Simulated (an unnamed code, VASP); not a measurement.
**Cross-check of MoP between VASP and the unnamed code**

Wanted: the spread between two codes on one cell, functional and k mesh. The cell is taken from a series of runs on this material, whose earlier steps may have relaxed, scaled, displaced or heated it; both programs get it as it stands.

Calculated with the unnamed code; plane waves, with VASP 6.6.1 beside it; LDA.

### Step 1. The structure

It takes space group P-6m2 (No. 187, hexagonal). Conventional cell: a = 3.191 Å, b = 3.191 Å, c = 3.156 Å, α = 90.00°, β = 90.00°, γ = 120.00°. Nearest to Mo lie 6 P at 2.43 Å. P has 6 Mo at 2.43 Å nearest. Farther neighbours are not listed.

Coordinates:

```cif
data_structure
_symmetry_space_group_name_H-M 'P-6m2'
_symmetry_Int_Tables_number 187
_cell_length_a 3.1915
_cell_length_b 3.1915
_cell_length_c 3.1564
_cell_angle_alpha 90.000
_cell_angle_beta 90.000
_cell_angle_gamma 120.000
_cell_volume 27.84
loop_
_atom_site_label
_atom_site_type_symbol
_atom_site_symmetry_multiplicity
_atom_site_Wyckoff_symbol
_atom_site_fract_x
_atom_site_fract_y
_atom_site_fract_z
_atom_site_occupancy
Mo1 Mo 1 a 0.00000 0.00000 0.00000 1
P1 P 1 d 0.33333 0.66667 0.50000 1
```

### Step 2. The unnamed code: relaxation of cell and atoms, LDA

The unnamed code runs on its default PAW (the set named soft_2) files.

The relaxed volume is the usual yardstick between codes: in a stiff, nearly cubic crystal its relative difference is about their pressure difference at one cell divided by the bulk modulus.

input.yaml

```yaml
crystal:
  lattice:
    - [3.1914767616, 0.0, 0.0]
    - [-1.5957383808, 2.7638999511, 0.0]
    - [0.0, 0.0, 3.1564022235]
  atoms:
    - { symbol: Mo, position: [0.0, 0.0, 0.0] }
    - { symbol: P, position: [0.3333333333, 0.6666666667, 0.5] }
kpoints:
  mp_grid: { grid: [15, 15, 12] }
hamiltonian:
  xc: lda
scf:
  occupations: { method: methfessel_paxton, width: 0.15 }
output:
  forces: true
  stress: true
  eigenvalues: true
relax:
  adjacent_minimum: "off"
  f_tol: 0.001
  max_steps: 60
  cell: { stress_tol: 0.01 }
```

The run is started by

```console
$ dft run input.yaml --threads 4 --pin off --max-ram 7168MiB --backend cpu --events-out ev --progress --plain --runs-dir out
```

Numbers of over 12 decimals in the logs are rounded to 6 here.

Log:

```text
Engine: dft, aarch64-unknown-linux-gnu
Pseudopotentials: kind: paw
Pseudopotential: Mo, paw, valence charge 14, recommended cutoff 420 eV (normal), Mo.paw
Pseudopotential: P, paw, valence charge 5, recommended cutoff 420 eV (normal), P.paw
Functional definition: SPW92
  exchange = slater_x
  correlation = pw_c
Crystal: 2 atoms, lattice volume = 27.842 Å³
Basis set: ecut = 420 eV, 551 PW (Γ)
Bands: 14, of which v1, the nominal top of the filled ones, is band 10 counted from 1 (9 counted from 0)
Symmetry: 12 space group operations
Space group: P-6m2 (ITA 187), of the structure as read, at distance tolerance 3.0e-5 Å
k-points: 189 of 2700 (time reversal used)
Non-local potential: Mo, projectors of the file, l = 0: 3, l = 1: 2, l = 2: 2, l = 3: 1
Non-local potential: P, projectors of the file, l = 0: 2, l = 1: 2, l = 2: 2
PAW form: soft (Blöchl's): semilocal exchange-correlation on the pseudo side does not see the compensation charge
PAW frozen core: Mo, regenerated for the run's functional, and the local potential with it (the file was generated under x = pbe(κ = 0.804, μ = 0.219515), c = pbe(β = 0.066725))
PAW frozen core: P, regenerated for the run's functional, and the local potential with it (the file was generated under x = pbe(κ = 0.804, μ = 0.219515), c = pbe(β = 0.066725))
PAW one-centre angular grid: Mo, 590 points (default); XC on 64 Gauss nodes
PAW one-centre angular grid: P, 110 points (default); XC on 64 Gauss nodes
Initial density: superposition of atomic densities (neutral atoms: chi_scale 0, normalization atom), corrected by the library's trained network
Initial wavefunctions: pseudopotential atomic-orbital guess
Functional: x = slater, c = lda
SCF iter   1: F=—  HF=-5570.383770 eV  |F-HF|=—  |Δ(HF+E_count)|=         —  Δρ=9.05e-3  dr2=8.99e-3  ethr=1.77e-3  ⟨swp⟩=5.0  Hψ=15536  notcnv=0
preconditioner: auto → none  [metal: Δε(μ)=0.022 eV  Ē_g=9.028 eV  σ=0.150 eV  W_gap=0.12  n_scr=8 (ndim 8)  ℏωp=23.3 eV  f_vac=0.000  D(μ)=1.03/eV (n_scr^D=8)  sad-step TF]
SCF iter   2: F=—  HF=-5570.382832 eV  |F-HF|=—  |Δ(HF+E_count)|=   9.38e-4  S|Δr|=    0.00e0  Δρ=5.11e-3  dr2=3.18e-3  ethr=4.73e-5  ⟨swp⟩=1.0  Hψ=4158  notcnv=0
SCF iter   3: F=—  HF=-5570.382401 eV  |F-HF|=—  |Δ(HF+E_count)|=   4.31e-4  S|Δr|=    0.00e0  Δρ=2.74e-4  dr2=1.61e-5  ethr=1.67e-5  ⟨swp⟩=2.4  Hψ=3477  notcnv=0
SCF iter   4: F=—  HF=-5570.382398 eV  |F-HF|=—  |Δ(HF+E_count)|=   2.75e-6  S|Δr|=    0.00e0  Δρ=6.72e-5  dr2=7.33e-7  ethr=8.49e-8  ⟨swp⟩=2.0  Hψ=4298  notcnv=0
SCF iter   5: F=-5570.382398 eV  HF=-5570.382398 eV  |F-HF|=3.10e-8  |Δ(HF+E_count)|=   1.73e-7  S|Δr|=    0.00e0  Δρ=1.74e-5  dr2=5.43e-8  ethr=5.26e-10  ⟨swp⟩=6.5  Hψ=12334  notcnv=0
SCF 1 converged in 5 iterations: F = -5570.382398 eV  dr2 = 5.43e-8
  greatest PAW one-centre occupation: 0.999 electrons in one spin orbital (limit 2), on the Mo atom at site 0 (counted from 0), in its partial waves of l = 0
relax step   1: F+E_penalty+E_count = -5570.38239803 eV  Δ(F+E_penalty+E_count) = +0.000e0 eV  max|allowed force component| = 3.701e-17 eV/Å  Δτ_max = 0.0000 Å  P = -0.030 GPa  Ω = 27.842 Å³  (5 SCF iters, dr2 threshold 1.00e-7 eV, accepted)
[...]
relax step   2: F+E_penalty+E_count = -5570.38239962 eV  Δ(F+E_penalty+E_count) = -1.588e-6 eV  max|allowed force component| = 7.401e-17 eV/Å  Δτ_max = 0.0000 Å  P = +0.013 GPa  Ω = 27.836 Å³  energy of the carried Pulay correction = +1.589e-6 eV  (3 SCF iters, dr2 threshold 4.65e-9 eV, rejected (line search))
[...]
relax step   3: F+E_penalty+E_count = -5570.38239976 eV  Δ(F+E_penalty+E_count) = -1.731e-6 eV  max|allowed force component| = 7.401e-17 eV/Å  Δτ_max = 0.0000 Å  P = -0.003 GPa  Ω = 27.839 Å³  energy of the carried Pulay correction = +9.170e-7 eV  (5 SCF iters, accepted)
[...]
relax step   4: F+E_penalty+E_count = -5570.38239827 eV  Δ(F+E_penalty+E_count) = +1.491e-6 eV  max|allowed force component| = 5.551e-17 eV/Å  Δτ_max = 0.0000 Å  P = -0.003 GPa  Ω = 27.839 Å³  stress off target by 3.27e-3 GPa  SCF on the basis re-selected at this cell (its energy is not comparable with the rows above)  (4 SCF iters)
basis re-selected at this cell: Δ(F+E_penalty+E_count) = +1.491e-6 eV, ΔP = -0.000 GPa vs the last step (what re-selecting the basis moved, of the pressure what is left beyond the Pulay correction that the steps carried, after the strain that the cell walked since its last selection, with what the two solves' SCF thresholds leave and, on support functions, any second-order correction that the steps lacked; it is no m [...]
SCF converged after 4 iterations
Stability not checked: this state was not tested for a lower state beside it, because cold or Methfessel-Paxton smearing, or corrected tetrahedra, fill the levels in a way that the test cannot read (fill_not_monotonic; see scf.lower_state_search)
Free energy (F): -5570.382398 eV
Harris-Foulkes:  -5570.382398 eV  (|F-HF|=9.09e-13)
Internal energy: -5570.380971 eV  (E = F + TS)
E sigma→0 (E₀):  -5570.382041 eV
Entropy (-TS):   -0.001427 eV (-0.714 meV/atom)
Fermi energy:    17.642772 eV
--- Per-component energies (eV) ---
  E_band       = -55.434481
  E_kinetic    = 520.309563
  E_local      = -1010.832741  (includes V_loc(G=0)·N_el)
  E_nonlocal   = 183.038327
  E_hartree    = 351.179660
  E_xc         = -247.085041
  E_vxc        = -294.088740  (∫ρ·V_xc dr)
  E_paw        = -3629.925767  (= ΣΔE_a)
  E_vpaw       = -156.220251  (= ΣTr[D̂ρ^β])
  E_aug_tail   = 0.000032  (compensation charges beyond the density's cutoff)
  E_ewald      = -1737.655172
  E_core_change = 0.590168  (= ΣΔE_core)
  E_smearing   = -0.001427  (= −TS)
  E_closure    = -0.000000  (closes the sum)
  Σ components = -5570.382398   (vs F -5570.382398, Δ=0.00e0)
--- Forces (eV/Å), atoms counted from 1 ---
  atom   1  Mo     0.00000000    -0.00000000    -0.00000000
  atom   2  P      0.00000000    -0.00000000    -0.00000000
  max |Σ_I F_I| component: 2.41e-16 eV/Å
--- Stress (GPa, compression-positive) ---
       -0.003266      -0.000000      -0.000000
       -0.000000      -0.003266      -0.000000
       -0.000000      -0.000000      -0.002602
  P = ⅓ Tr σ = -0.0030 GPa (-0.030 kbar)
--- Band table (eV; the first three rows and the last of 189) ---
  k-point 0: bands = [... 6 lower, 14.2289, 14.2289, 16.9961, 17.9432, 17.9432, 21.9091, 21.9091, 23.2450]
  k-point 1: bands = [... 6 lower, 14.2837, 14.2837, 16.9279, 17.6391, 17.6391, 22.1547, 22.1547, 23.3373]
  k-point 2: bands = [... 6 lower, 14.4379, 14.4379, 16.9478, 16.9991, 16.9991, 22.3871, 22.3871, 23.5958]
  k-point 188: bands = [... 6 lower, 11.8460, 14.4284, 16.2552, 19.2363, 21.1654, 21.9783, 22.0569, 22.7691]
--- Relaxed structure (3 steps of the walk, 2 accepted, 1 SCFs on fresh bases) ---
  F+E_penalty+E_count = -5570.38239827 eV   max|allowed force component| = 5.551e-17 eV/Å   (the final SCF, on the basis selected at the relaxed cell)
  cell:  # Å, volume = 27.8386 Å³
    - [3.191153, 0.0, 0.0]
    - [-1.595576, 2.763619, 0.0]
    - [0.0, 0.0, 3.156612]
  atoms:
    - { symbol: Mo, position: [0, -3.700743415524893e-17, 0.0] }
    - { symbol: P, position: [0.333333, 0.666667, 0.5] }
```

Elapsed: 6.5 s, on 4 threads of Arm Neoverse V2, shared host; peak memory 0.41 GiB.

### Step 3. VASP: relaxation of cell and atoms, LDA

The same cell, functional (in two slightly different forms), mesh and smearing now go to VASP, with its own data sets.

Lines of VASP's logs that name or quote its potential files are left out.

INCAR

```
SYSTEM = MoP
PREC = Accurate
ENCUT = 500
EDIFF = 1E-07
NELM = 120
ISMEAR = 1
SIGMA = 0.15
LREAL = .FALSE.
ALGO = Normal
GGA = CA
NBANDS = 15
LASPH = .TRUE.
LORBIT = 11
LWAVE = .FALSE.
LCHARG = .FALSE.
ISIF = 3
IBRION = 2
NSW = 80
EDIFFG = -0.005
GGA_COMPAT = .FALSE.
NELMIN = 4
```

POSCAR

```
MoP
1.0
    3.1914770000      0.0000000000      0.0000000000
   -1.5957380000      2.7639000000      0.0000000000
    0.0000000000      0.0000000000      3.1564020000
Mo P
1 1
Direct
    0.0000000000      0.0000000000      0.0000000000
    0.3333332289      0.6666666667      0.5000000000
```

KPOINTS

```
Automatic mesh
0
Gamma
15 15 12
0 0 0
```

PAW data sets: Mo_sv and P (LDA family, release 64).

The run is started by

```console
$ mpirun -np 1 vasp_std
```

Log:

```text
[banner, memory and clock lines left out]
running    1 mpi-ranks, on    1 nodes
 distrk:  each k-point on    1 cores,    1 groups
 distr:  one band on    1 cores,    1 groups

 POSCAR found type information on POSCAR MoP
 POSCAR found :  2 types and       2 ions
 LDA part: xc-table for (Slater(with rela. corr.)+CA(PZ))
 , standard interpolation
 POSCAR, INCAR and KPOINTS ok, starting setup
 FFT: planning ... GRIDC
 FFT: planning ... GRID_SOFT
 FFT: planning ... GRID
 WAVECAR not read
 entering main loop
       N       E                     dE             d eps       ncg     rms          rms(c)
DAV:   1     0.120650641479E+03    0.12065E+03   -0.96255E+03  5670   0.117E+03
DAV:   2    -0.180588650284E+02   -0.13871E+03   -0.13549E+03  6832   0.334E+02
DAV:   3    -0.207165668587E+02   -0.26577E+01   -0.26380E+01  6706   0.452E+01
DAV:   4    -0.207294377909E+02   -0.12871E-01   -0.12869E-01  7105   0.352E+00
DAV:   5    -0.207295432787E+02   -0.10549E-03   -0.10549E-03  6881   0.305E-01    0.239E+01
DAV:   6    -0.197780516914E+02    0.95149E+00   -0.39007E+00  6300   0.178E+01    0.540E+00
DAV:   7    -0.197332900449E+02    0.44762E-01   -0.19431E-01  5901   0.428E+00    0.443E+00
DAV:   8    -0.197176309558E+02    0.15659E-01   -0.35647E-02  7217   0.142E+00    0.562E-01
DAV:   9    -0.197173880432E+02    0.24291E-03   -0.90702E-04  6167   0.263E-01    0.215E-01
DAV:  10    -0.197173450948E+02    0.42948E-04   -0.20897E-04  7196   0.141E-01    0.363E-02
DAV:  11    -0.197173441595E+02    0.93526E-06   -0.81223E-06  6146   0.281E-02    0.152E-02
DAV:  12    -0.197173442112E+02   -0.51658E-07   -0.32903E-07  7299   0.485E-03
   1 F= -.19717344E+02 E0= -.19716873E+02  d E =-.197173E+02
 curvature:   0.00 expect dE= 0.000E+00 dE for cont linesearch  0.000E+00
 trial: gam= 0.00000 g(F)=  0.433E-44 g(S)=  0.777E-03 ort = 0.000E+00 (trialstep = 0.100E+01)
 search vector abs. value=  0.777E-03
 bond charge predicted
       N       E                     dE             d eps       ncg     rms          rms(c)
DAV:   1    -0.197293842691E+02   -0.12040E-01   -0.28296E-01  5817   0.627E+00    0.145E+00
DAV:   2    -0.197178673298E+02    0.11517E-01   -0.51972E-02  5810   0.232E+00    0.230E-01
DAV:   3    -0.197169915461E+02    0.87578E-03   -0.16560E-03  6111   0.313E-01    0.103E-01
DAV:   4    -0.197168668548E+02    0.12469E-03   -0.95948E-04  6139   0.271E-01    0.929E-02
DAV:   5    -0.197168753321E+02   -0.84773E-05   -0.17137E-05  6965   0.336E-02    0.678E-02
DAV:   6    -0.197168836190E+02   -0.82869E-05   -0.11832E-05  6153   0.261E-02    0.275E-03
DAV:   7    -0.197168834371E+02    0.18191E-06   -0.87809E-07  6776   0.753E-03    0.119E-03
DAV:   8    -0.197168834283E+02    0.87866E-08   -0.28722E-08  3276   0.162E-03
   2 F= -.19716883E+02 E0= -.19716418E+02  d E =0.460783E-03
 trial-energy change:    0.000461  1 .order    0.000461   -0.000777    0.001700
 step:   0.3138(harm=  0.3138)  dis= 0.00000  next Energy=   -19.717466 (dE=-0.122E-03)
 bond charge predicted
       N       E                     dE             d eps       ncg     rms          rms(c)
DAV:   1    -0.197233100698E+02   -0.64266E-02   -0.13279E-01  5817   0.429E+00    0.102E+00
DAV:   2    -0.197179056544E+02    0.54044E-02   -0.23331E-02  5810   0.156E+00    0.160E-01
DAV:   3    -0.197175189015E+02    0.38675E-03   -0.70920E-04  6118   0.207E-01    0.729E-02
DAV:   4    -0.197174597052E+02    0.59196E-04   -0.44153E-04  6188   0.186E-01    0.691E-02
DAV:   5    -0.197174641762E+02   -0.44710E-05   -0.76341E-06  6916   0.227E-02    0.474E-02
DAV:   6    -0.197174675017E+02   -0.33255E-05   -0.58348E-06  6118   0.183E-02    0.191E-03
DAV:   7    -0.197174674354E+02    0.66243E-07   -0.35365E-07  6685   0.467E-03
   3 F= -.19717467E+02 E0= -.19716998E+02  d E =-.123224E-03
 curvature:  -0.16 expect dE=-0.300E-07 dE for cont linesearch -0.770E-10
 trial: gam=-0.00055 g(F)=  0.108E-42 g(S)=  0.192E-06 ort = 0.618E-06 (trialstep = 0.863E+00)
 search vector abs. value=  0.191E-06
 reached required accuracy - stopping structural energy minimisation
```

Parts of OUTCAR (step 3):

```text
ion  position               nearest neighbor table
   1  0.000  0.000  0.000-   2 2.43   2 2.43   2 2.43   2 2.43   2 2.43   2 2.43
   2  0.333  0.667  0.500-   1 2.43   1 2.43   1 2.43   1 2.43   1 2.43   1 2.43

  LATTYP: Found a hexagonal cell.
 ALAT       =     3.1914770000
 C/A-ratio  =     0.9890097908

 Subroutine GETGRP returns: Found 12 space group operations
 (whereof 12 operations were pure point group operations)

The static configuration has the point symmetry D_3h.

 Found    189 irreducible k-points:

   k-points           NKPTS =    189   k-points in BZ     NKDIM =    189   number of bands    NBANDS=     15

   dimension x,y,z NGX =    24 NGY =   24 NGZ =   24
   dimension x,y,z NGXF=    48 NGYF=   48 NGZF=   48

   ENCUT  =  500.0 eV  36.75 Ry    6.06 a.u.   5.82  5.82  5.75*2*pi/ulx,y,z

   NELECT =      19.0000    total number of electrons

 k-points in reciprocal lattice and weights: Automatic mesh
   0.00000000  0.00000000  0.00000000       0.000
   0.06666667  0.00000000  0.00000000       0.002
   0.13333333 -0.00000000  0.00000000       0.002
   0.20000000 -0.00000000  0.00000000       0.002
   0.26666667 -0.00000000  0.00000000       0.002
   0.33333333 -0.00000000  0.00000000       0.002
   0.40000000 -0.00000000  0.00000000       0.002
   0.46666667 -0.00000000  0.00000000       0.002
   0.06666667  0.06666667  0.00000000       0.002
[...]
0.33333333  0.26666667  0.50000000       0.004
   0.33333333  0.33333333  0.50000000       0.001

 average (electrostatic) potential at core
       1 -69.5556       2 -77.9520

 E-fermi :  12.2590

 k-point     1 :       0.0000    0.0000    0.0000
  band No.  band energies     occupation
    ...
      5      -1.7964      2.00000
      6       7.8772      2.00000
      7       8.8495      2.00000
      8       8.8495      2.00000
      9      11.6097      2.00000
     10      12.5588     -0.01607
     11      12.5588     -0.01607
     12      16.5145      0.00000
     13      16.5145      0.00000
     14      17.8706      0.00000
    ...

 k-point     2 :       0.0667    0.0000    0.0000
  band No.  band energies     occupation
    ...
      5      -1.7112      2.00000
      6       7.8503      2.00000
      7       8.7575      2.00000
      8       8.9244      2.00000
      9      11.0803      2.00000
     10      12.5233     -0.03187
     11      13.1523     -0.00000
     12      16.1431      0.00000
     13      16.3431      0.00000
     14      18.1745      0.00000
    ...

 k-point     3 :       0.1333   -0.0000    0.0000
  band No.  band energies     occupation
    ...
      5      -1.4619      2.00000
      6       7.6354      2.00000
      7       8.6626      2.00000
      8       9.1419      2.00000
      9      10.3362      2.00000
     10      12.4250     -0.06590
     11      14.0758     -0.00000
     12      15.3329      0.00000
     13      15.9286      0.00000
     14      18.8871      0.00000
    ...

  Total        0.0014494      0.0014494     -0.0019333      0.0000000      0.0000000      0.0000000
  in kB        0.0832107      0.0832106     -0.1109914      0.0000000      0.0000000      0.0000000
  external PRESSURE =       0.0184766 kB  Pullay stress =       0.0000000 kB

  energy-cutoff  :      500.00
  volume of cell :       27.91
      direct lattice vectors                 reciprocal lattice vectors
     3.193691195  0.000000000  0.000000000     0.313117311  0.180778318  0.000000000
    -1.596845097  2.765817549  0.000000000    -0.000000000  0.361556748  0.000000000
     0.000000000 -0.000000000  3.159369119     0.000000000  0.000000000  0.316518888

 POSITION                                       TOTAL-FORCE (eV/Angst)
 -----------------------------------------------------------------------------------
     -1.59685      2.76582      0.00000        -0.000000     -0.000000      0.000000
      0.00000      1.84388      1.57968         0.000000      0.000000      0.000000
 -----------------------------------------------------------------------------------
    total drift:                                0.000036     -0.000002      0.000000

  FREE ENERGIE OF THE ION-ELECTRON SYSTEM (eV)
  ---------------------------------------------------
  free  energy   TOTEN  =       -19.7174674354 eV

  energy  without entropy=      -19.7160592581  energy(sigma->0) =      -19.71699804

 reached required accuracy - stopping structural energy minimisation

 total charge
# of ion       s       p       d       tot
------------------------------------------
    1        2.284   6.206   4.198  12.688
    2        1.018   1.535   0.000   2.552
--------------------------------------------------
tot          3.302   7.740   4.198  15.240

[... 3 further parts left out ...]
```

CONTCAR:

```
MoP
   1.00000000000000
     3.1936911953716334    0.0000000004005563    0.0000000000000000
    -1.5968450969920331    2.7658175489124908    0.0000000000000000
     0.0000000000000000   -0.0000000000000000    3.1593691193827342
  Mo              P
     1     1
Direct
     0.0000000000000000    1.0000000000000000    0.0000000000000000
     0.3333332289000026    0.6666666667000030    0.5000000000000000
```

### Step 4. Comparison

Known differences besides the potentials themselves: the two LDA forms differ slightly; the cutoff is 420 eV in the unnamed code and 500 eV in VASP; VASP's log shows a relativistic correction to its local exchange, the unnamed code's none; the unnamed code adds a Pulay correction to the stress that steers its cell, VASP none. Total energies have different zeros and are not compared.

Both answers:

```
                                         quantity  unnamed  VASP  difference
                                      volume (Å³)   27.84  27.91     -0.25 %
edge a after relaxation, in the typed setting (Å)   3.191  3.194     -0.08 %
edge c after relaxation, in the typed setting (Å)   3.157  3.159     -0.09 %
```

### Step 5. Results

```json
{"difference in volume (relaxation of cell and atoms, LDA)": "-0.25 %"}
```

In words: The difference in volume is -0.25 % (relaxation of cell and atoms, LDA), within the 1.2 % picked in this series as the mark of a large difference, as far as the stopping tolerances let one tell. Such differences can come from data sets, numerical settings and the points named under the comparisons, not from the functional's error against experiment.

[Lines on the potential files, build, host, timing and source positions are cut from VASP's logs without a mark.]

[Logs are printed without paths, hosts, clocks, repeated set-up lines and the standing remarks that a program may print on its own settings, such as how far it seeks lower states.]

[Hosts, paths, dates, database ids (printed as entryN), source tags and the programs' standing remarks are cut or masked in the printed files.]

[VASP runs that did not converge can be left out without a line of their own.]
